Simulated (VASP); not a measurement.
# BW2 (I4/mcm) in VASP: notebook

Runs on BW2. Level: PBEsol. Tasks: relaxation of cell and atoms, single point.

Program: VASP 6.6.1. These are calculated values, not measurements. Logs are shortened: lines on timing, memory, paths and dates and some standing lists are left out, and cuts for length are marked.

## 1. The cell of the first run

It takes space group I4/mcm (No. 140, tetragonal). The conventional cell has a = 5.572 Å, b = 5.572 Å, c = 4.781 Å, α = 90.00°, β = 90.00°, γ = 90.00°. Within 3.2 Å of B (site symmetry 422) lie 8 W at 2.39 Å and 2 B at 2.39 Å. Within 3.2 Å of W (site symmetry m2m) lie 4 B at 2.39 Å and 11 W at 2.68 to 3.05 Å.

## 2. Relaxation of cell and atoms, PBEsol, target pressure -2 GPa, at which the enthalpy is minimised

INCAR

```
SYSTEM = BW2
ALGO = Fast
EDIFF = 1E-7
EDIFFG = -0.008
ENCUT = 600
GGA = PS
IBRION = 2
ISIF = 3
ISMEAR = 0
LASPH = .TRUE.
LCHARG = .FALSE.
LREAL = .FALSE.
LWAVE = .FALSE.
NELM = 80
NSW = 70
PREC = Accurate
PSTRESS = -20.0
SIGMA = 0.1
```

KPOINTS

```
k-points
0
G
  10 10 10
  0 0 0
```

POSCAR

```
BW2
1.0
   -2.7858928918      2.7858928918      2.3905971229
    2.7858928918     -2.7858928918      2.3905971229
    2.7858928918      2.7858928918     -2.3905971229
B W
2 4
Direct
    0.2500000000      0.2500000000      0.0000000000
    0.7500000000      0.7500000000      0.0000000000
    0.6699262554      0.1699262554      0.8398525108
    0.1699262554      0.3300737446      0.5000000000
    0.3300737446      0.8300737446      0.1601474892
    0.8300737446      0.6699262554      0.5000000000
```

Potentials or basis: VASP PAW PBE potentials, release 64 (B, W_sv).

Command:

```console
> cat potpaw_PBE.64/B/POTCAR potpaw_PBE.64/W_sv/POTCAR > POTCAR
> mpirun -np 1 vasp_std > vasp.out
```

OUTCAR:

```text
SYSTEM = BW2
   EDIFF = 1E-7
   EDIFFG = -0.008
   ENCUT = 600
   GGA = PS
   IBRION = 2
   ISIF = 3
   ISMEAR = 0
   LASPH = .TRUE.
   LREAL = .FALSE.
   NELM = 80
   NSW = 70
   PREC = Accurate
   PSTRESS = -20.0

 ion  position               nearest neighbor table
   1  0.250  0.250  0.000-   6 2.39   5 2.39   3 2.39   4 2.39   5 2.39   4 2.39   6 2.39   3 2.39

   2  0.750  0.750  0.000-   5 2.39   4 2.39   3 2.39   5 2.39   6 2.39   6 2.39   3 2.39   4 2.39

   3  0.670  0.170  0.840-   1 2.39   2 2.39   1 2.39   2 2.39   5 2.68   5 2.70   5 2.70   4 2.93
                             6 2.93   6 2.93   4 2.93   6 3.05   4 3.05   4 3.05   6 3.05
   4  0.170  0.330  0.500-   2 2.39   1 2.39   1 2.39   2 2.39   6 2.68   6 2.70   6 2.70   5 2.93
                             5 2.93   3 2.93   3 2.93   3 3.05   3 3.05   5 3.05   5 3.05
   5  0.330  0.830  0.160-   1 2.39   2 2.39   1 2.39   2 2.39   3 2.68   3 2.70   3 2.70   4 2.93
                             6 2.93   6 2.93   4 2.93   4 3.05   6 3.05   4 3.05   6 3.05
   6  0.830  0.670  0.500-   1 2.39   2 2.39   2 2.39   1 2.39   4 2.68   4 2.70   4 2.70   3 2.93
                             5 2.93   5 2.93   3 2.93   3 3.05   3 3.05   5 3.05   5 3.05

  LATTYP: Found a body centered tetragonal cell.
 ALAT       =     5.5717857836
 C/A-ratio  =     0.8581080522

  Lattice vectors:

 A1 = (  -2.7858928918,   2.7858928918,   2.3905971229)
 A2 = (   2.7858928918,  -2.7858928918,   2.3905971229)
 A3 = (   2.7858928918,   2.7858928918,  -2.3905971229)

Analysis of symmetry for initial positions (statically):
=====================================================================
 Subroutine PRICEL returns:
 Original cell was already a primitive cell.

 Routine SETGRP: Setting up the symmetry group for a
 body centered tetragonal supercell.

 Subroutine GETGRP returns: Found 16 space group operations
 (whereof  8 operations were pure point group operations)
 out of a pool of 16 trial point group operations.

The static configuration has the point symmetry C_4h.
 The point group associated with its full space group is D_4h.

Analysis of symmetry for dynamics (positions and initial velocities):
=====================================================================
 Subroutine PRICEL returns:
 Original cell was already a primitive cell.

 Routine SETGRP: Setting up the symmetry group for a
 body centered tetragonal supercell.

 Subroutine GETGRP returns: Found 16 space group operations
 (whereof  8 operations were pure point group operations)
 out of a pool of 16 trial point group operations.

The dynamic configuration has the point symmetry C_4h.
 The point group associated with its full space group is D_4h.

 Subroutine INISYM returns: Found 16 space group operations
 (whereof  8 operations are pure point group operations),
 and found     1 'primitive' translations

----------------------------------------------------------------------------------------

                                     Primitive cell

  volume of cell :      74.2156

  direct lattice vectors                    reciprocal lattice vectors
    -2.785892892  2.785892892  2.390597123     0.000000000  0.179475672  0.209152766
     2.785892892 -2.785892892  2.390597123     0.179475672  0.000000000  0.209152766
     2.785892892  2.785892892 -2.390597123     0.179475672  0.179475672  0.000000000

  length of vectors
     4.608400266  4.608400266  4.608400266     0.275601880  0.275601880  0.253816930

  position of ions in fractional coordinates (direct lattice)
     0.250000000  0.250000000  0.000000000
     0.750000000  0.750000000  0.000000000
     0.669926255  0.169926255  0.839852511
     0.169926255  0.330073745  0.500000000
     0.330073745  0.830073745  0.160147489
     0.830073745  0.669926255  0.500000000

  ion indices of the primitive-cell ions
   primitive index   ion index
                 1           1
                 2           2
                 3           3
                 4           4
                 5           5
                 6           6

----------------------------------------------------------------------------------------

 KPOINTS: k-points

Automatic generation of k-mesh.
 Grid dimensions read from file:
 generate k-points for:   10   10   10

 Generating k-lattice:

  Cartesian coordinates                     Fractional coordinates (reciprocal lattice)
     0.000000000  0.017947567  0.020915277     0.100000000 -0.000000000  0.000000000
     0.017947567  0.000000000  0.020915277    -0.000000000  0.100000000  0.000000000
     0.017947567  0.017947567  0.000000000     0.000000000  0.000000000  0.100000000

  Length of vectors
     0.027560188  0.027560188  0.025381693

  Shift w.r.t. Gamma in fractional coordinates (k-lattice)
     0.000000000  0.000000000  0.000000000

 Subroutine IBZKPT returns following result:
 ===========================================

 Found    102 irreducible k-points:

 Following reciprocal coordinates:
            Coordinates               Weight
  0.000000  0.000000  0.000000      1.000000
  0.100000  0.000000 -0.000000      8.000000
  0.200000  0.000000 -0.000000      8.000000
  0.300000  0.000000 -0.000000      8.000000
  0.400000  0.000000 -0.000000      8.000000
  0.500000  0.000000 -0.000000      4.000000
[... 16 lines left out ...]
  0.300000  0.300000 -0.000000      8.000000
  0.400000  0.300000 -0.000000     16.000000
 [... further k-points ...]
   k-points           NKPTS =    102   k-points in BZ     NKDIM =    102   number of bands    NBANDS=     37
   number of dos      NEDOS =    301   number of ions     NIONS =      6
   total plane-waves  NPLWV =  64000
   dimension x,y,z NGX =    40 NGY =   40 NGZ =   40
   dimension x,y,z NGXF=    80 NGYF=   80 NGZF=   80
   ions per type =               2   4
   NGX,Y,Z   is equivalent  to a cutoff of  14.43, 14.43, 14.43 a.u.
   NGXF,Y,Z  is equivalent  to a cutoff of  28.86, 28.86, 28.86 a.u.
 SYSTEM =  BW2
   PREC   = accura    normal or accurate (medium, high low for compatibility)
   ISTART =      0    job   : 0-new  1-cont  2-samecut
   ICHARG =      2    charge: 1-file 2-atom 10-const
   ISPIN  =      1    spin polarized calculation?
   LNONCOLLINEAR =      F non collinear calculations
   LSORBIT =      F    spin-orbit coupling
   LASPH  =      T    aspherical Exc in radial PAW
   ENCUT  =  600.0 eV  44.10 Ry    6.64 a.u.   9.20  9.20  9.20*2*pi/ulx,y,z
   NELM   =     80;   NELMIN=  2; NELMDL= -5     # of ELM steps
   EDIFF  = 0.1E-06   stopping-criterion for ELM
   LREAL  =      F    real-space projection
   EDIFFG = -.8E-02   stopping-criterion for IOM
   NSW    =     70    number of steps for IOM
   IBRION =      2    ionic relax: 0-MD 1-quasi-New 2-CG
   NFREE  =      1    steps in history (QN), initial steepest desc. (CG)
   ISIF   =      3    stress and relaxation
   ISYM   =      2    0-nonsym 1-usesym 2-fastsym
   POTIM  = 0.5000    time-step for ionic-motion
   TEBEG  =    0.0;   TEEND  =   0.0 temperature during run
   PSTRESS=  -20.0 pullay stress
   NELECT =      62.0000    total number of electrons
   NUPDOWN=      -1.0000    fix difference up-down
   EMIN   =  10.00;   EMAX   =-10.00  energy-range for DOS
   EFERMI =   0.00;   METHOD = LEGACY
   ISMEAR =     0;   SIGMA  =   0.10  broadening in eV -4-tet -1-fermi 0-gaus
   EFERMI_NEDOS =   21; number of points for ismear=-14 and -15
   IALGO  =     68    algorithm
   IMIX   =      4    mixing-type and parameters
     AMIX     =   0.40;   BMIX     =  1.00
     AMIX_MAG =   1.60;   BMIX_MAG =  1.00
  volume/ion in A,a.u.               =      12.37        83.47
  Fermi-wavevector in a.u.,A,eV,Ry     =   1.541844  2.913662 32.344881  2.377282
  Thomas-Fermi vector in A             =   2.647732
   LORBIT       =      0    0 simple, 1 ext, 2 COOP (PROOUT), +10 PAW based schemes
   GGA     = PS    functional components
   LHFCALC =     F    Hartree Fock is set to
   AEXX    =    0.0000 exact exchange contribution
   IVDW    =     0    specifies the selected vdW correction
   LEPSILON=     F    determine dielectric tensor
   LRPA    =     F    only Hartree local field effects (RPA)
 conjugate gradient relaxation of ions
 non-spin polarized calculation
 RMM-DIIS sequential band-by-band and
 Gauss-broadening in eV      SIGMA  =   0.10
  energy-cutoff  :      600.00
  volume of cell :       74.22
 maximum number of plane-waves:      2497
 NGX is ok and might be reduce to    40
   NGX = 19   NGY = 19   NGZ = 19

--------------------------------------- Ionic step        1  -------------------------------------------

 number of electron      62.0000000 magnetization

 Free energy of the ion-electron system (eV)
  ---------------------------------------------------
  ext. energy  EPLUGINS =         0.00000000
  ---------------------------------------------------
  free energy    TOTEN  =       -71.07231147 eV

  energy without entropy =      -71.05404901  energy(sigma->0) =      -71.06318024

------------------------ aborting loop because EDIFF is reached ----------------------------------------

  FORCE on cell =-STRESS in cart. coord.  units (eV):
  Direction    XX          YY          ZZ          XY          YZ          ZX
  --------------------------------------------------------------------------------------
  -------------------------------------------------------------------------------------
  Total       -2.6517258     -2.6517258     -2.6876283      0.0000000      0.0000000      0.0000000
  in kB      -57.2458457    -57.2458457    -58.0209156      0.0000000      0.0000000      0.0000000
  external PRESSURE =     -37.5042023 kB  Pullay stress =     -20.0000000 kB
[... 69 lines left out ...]
  enthalpy is  TOTEN    =       -71.9314108842 eV   P V=       -0.8881518129

--------------------------------------- Ionic step        3  -------------------------------------------

 number of electron      62.0000000 magnetization

 Free energy of the ion-electron system (eV)
  ---------------------------------------------------
  ext. energy  EPLUGINS =         0.00000000
  ---------------------------------------------------
  free energy    TOTEN  =       -71.09236972 eV

  energy without entropy =      -71.07428752  energy(sigma->0) =      -71.08332862

 E-fermi :  11.3825     XC(G=0): -13.7839

 val. band max:       11.3803680506   @ k =  -0.3000   0.3000   0.3000
 cond. band min:      11.3832143410   @ k =   0.5000   0.5000   0.5000
 fundamental gap:      0.0028462904
 Fermi energy:        11.3825234581

 k-point     1 :       0.0000    0.0000    0.0000
  band No.  band energies     occupation
      1     -62.7583      2.00000
      2     -62.6718      2.00000
      3     -62.6003      2.00000
      4     -62.6003      2.00000
      5     -27.3332      2.00000
      6     -27.3009      2.00000
[... 949 lines left out ...]
     36      14.2094      0.00000
     37      14.5710      0.00000

 [... further k-points ...]

------------------------ aborting loop because EDIFF is reached ----------------------------------------

  FORCE on cell =-STRESS in cart. coord.  units (eV):
  Direction    XX          YY          ZZ          XY          YZ          ZX
  --------------------------------------------------------------------------------------
  -------------------------------------------------------------------------------------
  Total       -0.9326201     -0.9326201     -0.9358604      0.0000000      0.0000000      0.0000000
  in kB      -20.3582767    -20.3582767    -20.4290106      0.0000000      0.0000000      0.0000000
  external PRESSURE =      -0.3818547 kB  Pullay stress =     -20.0000000 kB
[... 21 lines left out ...]
  FREE ENERGIE OF THE ION-ELECTRON SYSTEM (eV)
  ---------------------------------------------------
  free  energy   TOTEN  =       -71.0923697165 eV

  energy  without entropy=      -71.0742875162  energy(sigma->0) =      -71.08332862

  enthalpy is  TOTEN    =       -72.0085770184 eV   P V=       -0.9162073019

 reached required accuracy - stopping structural energy minimisation
```

Wall time 16 min (1 thread of AMD EPYC 9R14 (Zen 4), shared host); peak memory 0.4 GiB.

Results:

```yaml
Free_energy: -71.0924 eV
Relaxed_volume: 12.23 Å³/atom
Relaxed_cell: a = 4.591 Å, b = 4.591 Å, c = 4.591 Å, α = 105.61°, β = 105.61°, γ = 117.51°
Space_group_after_relaxing_to_0.1_Å: I4/mcm (No. 140)
Energy_change_on_relaxing_the_run_minimises_the_enthalpy: -3.3 meV/atom
Ionic_steps: 3
Pressure_after_relaxing: -2.0 GPa
Largest_force_after_relaxing: 0.003 eV/Å
Band_gap_on_the_k_mesh: zero (bands 31 and 32 overlap by 0.92 eV)
```

Forces on the atoms (eV/Å):
```
B    0.000  0.000  0.000
B    0.000  0.000  0.000
W    0.002  0.002  0.000
W   -0.002  0.002  0.000
W   -0.002 -0.002  0.000
W    0.002 -0.002  0.000
```

The path:
| step | energy change (eV) | largest force (eV/Å) | pressure (GPa) | volume (Å³) |
| --- | --- | --- | --- | --- |
| 1 | 0.0000 | 0.0293 | -5.75 | 74.22 |
| 2 | 0.0291 | 0.0764 | 9.34 | 71.15 |
| 3 | -0.0201 | 0.0033 | -2.04 | 73.40 |

Final structure:
```yaml
crystal:
  lattice:
    - [-2.77567, 2.77567, 2.38165]
    - [2.77567, -2.77567, 2.38165]
    - [2.77567, 2.77567, -2.38165]
  atoms:
    - { symbol: B, position: [0.25000, 0.25000, 0.00000] }
    - { symbol: B, position: [0.75000, 0.75000, 0.00000] }
    - { symbol: W, position: [0.66997, 0.16997, 0.83994] }
    - { symbol: W, position: [0.16997, 0.33003, 0.50000] }
    - { symbol: W, position: [0.33003, 0.83003, 0.16006] }
    - { symbol: W, position: [0.83003, 0.66997, 0.50000] }
```

Levels at points of the mesh, in eV from the Fermi level:
```
           k point  band 29  band 30  band 31  band 32  band 33  band 34
(0.00, 0.00, 0.00)    -1.58    -1.16     0.01     0.81     0.81     1.40
(0.50, 0.00, 0.00)    -1.74    -1.74     0.29     0.29     1.95     1.95
(0.50, 0.50, 0.00)    -1.28    -0.58    -0.49     0.33     0.38     0.66
(0.50, 0.50, 0.50)    -1.90    -1.85    -1.10     0.00     0.00     0.24
```

Caveat: the cell is relaxed towards a set pressure, so the run minimises the enthalpy, not the energy; the PAW data sets were made with another functional, which shifts forces and pressure a little; spin-orbit coupling is left out, which moves the levels of the heavy elements.

(Part 1 of 2 ends here.)
